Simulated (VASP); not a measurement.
# Lattice of HgPd (Potarite) across functionals and dispersion corrections, part 3 of 3

How close do the usual functionals, with and without dispersion, come to the cell of HgPd (Potarite)? LASPH is on for some levels and off for others; the table marks which. The start is a cell from a database of measured crystal structures.

VASP 6.6.1, plane waves and PAW; the level of theory is named at each step.

Still holding for the runs below: The k-mesh is coarse for a metal.

So far. Step 3 (Relaxation with LDA): It ends at 16.61 Å³/atom, -2.0 % from the start, with -0.04 GPa left. The conventional cell has a = 3.015 and c = 3.656 Å. Step 4 (Relaxation with PBE): It ends at 18.10 Å³/atom, +6.8 % from the start, with -0.01 GPa left. The conventional cell has a = 3.083 and c = 3.808 Å.

## (5) Relaxation with r2SCAN (continued)

Level of this step: r2SCAN; plane waves and PAW (Hg, Pd) (VASP).

Relaxation path:

| step | energy less that of the first step (eV) | largest force (eV/Å) | pressure (GPa) | volume (Å³) |
| --- | --- | --- | --- | --- |
| 1 | 0.0000 | 0.0000 | 5.56 | 33.90 |
| 2 | 0.0027 | 0.0000 | -4.89 | 36.86 |
| 3 | -0.0229 | 0.0000 | -0.05 | 35.28 |
| 4 | -0.0229 | 0.0000 | 0.07 | 35.26 |
| 5 | -0.0229 | 0.0000 | 0.04 | 35.26 |
| 6 | -0.0229 | 0.0000 | 0.06 | 35.26 |
| 7 | -0.0230 | 0.0000 | 0.06 | 35.27 |

| conventional cell, symmetrised | before | after | change |
| --- | --- | --- | --- |
| a (Å) | 3.026 | 3.058 | +1.1 % |
| b (Å) | 3.026 | 3.058 | +1.1 % |
| c (Å) | 3.702 | 3.771 | +1.9 % |
| volume (Å³/atom) | 16.95 | 17.64 | +4.1 % |

Final coordinates:

```
Hg Pd
1.0
     3.05816    0.00000    0.00000
     0.00000    3.05816    0.00000
     0.00000    0.00000    3.77143
Hg Pd
1 1
Cartesian
  0.0000 0.0000 0.0000
  1.5291 1.5291 1.8857
```

It ends at 17.64 Å³/atom, +4.1 % from the start, with 0.06 GPa left. The conventional cell has a = 3.058 and c = 3.771 Å.

## (6) Relaxation with PBEsol + D3(BJ)

This step: PBEsol with D3(BJ); plane waves and PAW (Hg, Pd) (VASP 6.6.1).

A dispersion term adds the long-range attraction that semilocal functionals lack. D3 with Becke-Johnson damping keeps a finite attraction at short range.

INCAR

```
SYSTEM = HgPd
PREC = Accurate
ENCUT = 520
EDIFF = 1E-06
NELM = 100
ISMEAR = -1
SIGMA = 0.05
LREAL = .FALSE.
ALGO = Normal
GGA = PS
IVDW = 12
NBANDS = 17
LORBIT = 11
LWAVE = .FALSE.
LCHARG = .FALSE.
KPAR = 2
IBRION = 2
NSW = 60
ISIF = 3
EDIFFG = -0.01
```

POSCAR

```
HgPd
1.0
    3.0260000000      0.0000000000      0.0000000000
    0.0000000000      3.0260000000      0.0000000000
    0.0000000000      0.0000000000      3.7020000000
Hg Pd
1 1
Direct
    0.0000000000      0.0000000000      0.0000000000
    0.5000000000      0.5000000000      0.5000000000
```

KPOINTS

```
Automatic mesh
0
Gamma
6 6 5
0 0 0
```

PAW data sets: Hg and Pd (PBE family, release 64).

The run is started by

```console
> mpirun -np 2 vasp_std
```

Log:

```text
[banner, memory and clock lines left out]
running    2 mpi-ranks, on    1 nodes
[...]
[... a notice as in an earlier step ...]

 LDA part: xc-table for (Slater+PW92), standard interpolation
 POSCAR, INCAR and KPOINTS ok, starting setup
[...]
entering main loop
       N       E                     dE             d eps       ncg     rms          rms(c)
[... 12 cycles as in an earlier step ...]
   1 F= -.81105158E+01 E0= -.81078693E+01  d E =-.811052E+01
[... from here on, the cycles between the ionic steps are left out ...]
   2 F= -.80920087E+01 E0= -.80897918E+01  d E =0.185071E-01
   3 F= -.81262746E+01 E0= -.81238575E+01  d E =-.157588E-01
   4 F= -.81262747E+01 E0= -.81238605E+01  d E =-.157588E-01
   5 F= -.81262956E+01 E0= -.81238995E+01  d E =-.208894E-04
   6 F= -.81263421E+01 E0= -.81239956E+01  d E =-.673922E-04
[...]
reached required accuracy - stopping structural energy minimisation
```

Run time: 49 s. Hardware: 2 MPI ranks of AMD EPYC 7R43, shared host; peak memory 0.27 GiB; 97 s of CPU time.

OUTCAR, selected parts (step 6):

```text
 Edisp (eV)   -1.16943

 Edisp (eV)   -1.16944

  Total       0.01920     0.01920    -0.00455     0.00000     0.00000     0.00000
  in kB       0.93616     0.93616    -0.22175     0.00000     0.00000     0.00000
  external pressure =        0.55 kB  Pullay stress =        0.00 kB

 POSITION                                       TOTAL-FORCE (eV/Angst)
 -----------------------------------------------------------------------------------
      0.00000      0.00000      0.00000         0.000000      0.000000      0.000000
      1.49936      1.49936      1.82737         0.000000     -0.000000      0.000000
 -----------------------------------------------------------------------------------
    total drift:                                0.000000      0.000000     -0.000000

  FREE ENERGIE OF THE ION-ELECTRON SYSTEM (eV)
  ---------------------------------------------------
  free  energy   TOTEN  =        -8.1263420557 eV

  energy  without entropy=       -8.1216491922  energy(sigma->0) =       -8.12399562

[... 2 parts as in an earlier step ...]

[... 2 further parts left out ...]
[key lines of the parts left out:]
E-fermi :   7.3277
```

Dispersion corrections of this kind ignore metallic screening and tend to overbind metals.

It ends at 16.43 Å³/atom, -3.0 % from the start, with 0.06 GPa left. The conventional cell has a = 2.999 and c = 3.655 Å. Against plain PBEsol, the dispersion term moves a by -1.1 % and c by -1.3 %.

## (7) The cells as a table

This step: relaxed cells at several levels; plane waves and PAW (VASP 6.6.1).

No new run; the numbers come from the runs before.

Lengths are those of the conventional cell; cost is the wall time of each run, as given at its step, times its ranks, without the set-up around it; LASPH differs between rows, which moves results and costs too. Results by level, by row:

| level | volume (Å³/atom) | change from the start (%) | a (Å) | c (Å) | cost (core minutes) | LASPH |
| --- | --- | --- | --- | --- | --- | --- |
| PBEsol | 17.03 | 0.5 | 3.032 | 3.705 | 1.37 | off |
| LDA | 16.61 | -2 | 3.015 | 3.656 | 1.6 | off |
| PBE | 18.1 | 6.8 | 3.083 | 3.808 | 1.67 | off |
| r2SCAN | 17.64 | 4.1 | 3.058 | 3.771 | 9.64 | on |
| PBEsol + D3(BJ) | 16.43 | -3 | 2.999 | 3.655 | 1.63 | off |

## (8) Summary of results

* volume, PBEsol: 17.03 Å³/atom
* volume, LDA: 16.61 Å³/atom
* volume, PBE: 18.10 Å³/atom
* volume, r2SCAN: 17.64 Å³/atom
* volume, PBEsol + D3(BJ): 16.43 Å³/atom

What this shows: For HgPd (Potarite) the levels give volumes between 16.43 Å³/atom (PBEsol + D3(BJ)) and 18.10 Å³/atom (PBE), a spread of 10.1 %, while the cost of the finished runs spans a factor of 7.1. Against the volume of the start, a cell from experiment, PBEsol comes nearest (+0.5 %) and PBE lies farthest (+6.8 %); thermal expansion is in that cell alone. Within 2 % of it: PBEsol and LDA. The costs hold the number of ionic steps as well as the price of the functional. Against the listed lengths the levels give a from -0.9 % to +1.9 % and c from -1.3 % to +2.9 %. Adding D3(BJ) to PBEsol changes the volume by -3.5 % (a by -1.1 % and c by -1.3 %). Pairwise corrections of the D and TS kind ignore the screening in a metal, so they may overbind here. Within 0.02 Å all end in space group P4/mmm; the runs can't lower the symmetry of the start. The k-sampling is coarse for a metal, so the Fermi level, pressures and the shape of the cell carry errors. Spin-orbit coupling is left out. LASPH is on for some levels and off for others, so differences between them are not the functional's alone. Each is a single relaxation on the plane waves of the start cell, so larger changes of volume carry a basis-set error that was not tested here. Zero-point and thermal expansion are not included.

[Lines on the potential files, build, host, timing and source positions are cut from VASP's logs without a mark.]

[Logs are printed without paths, hosts, clocks, repeated set-up lines and the standing remarks that a program may print on its own settings, such as how far it seeks lower states.]

[Hosts, paths, dates, database ids (printed as entryN), source tags and the programs' standing remarks are cut or masked in the printed files.]

[A measured line is paired with the nearest computed mode of its activity, which favours agreement.]

[In band tables of VASP the shares of atoms and orbitals are scaled to a sum of 1 inside the atoms' spheres.]
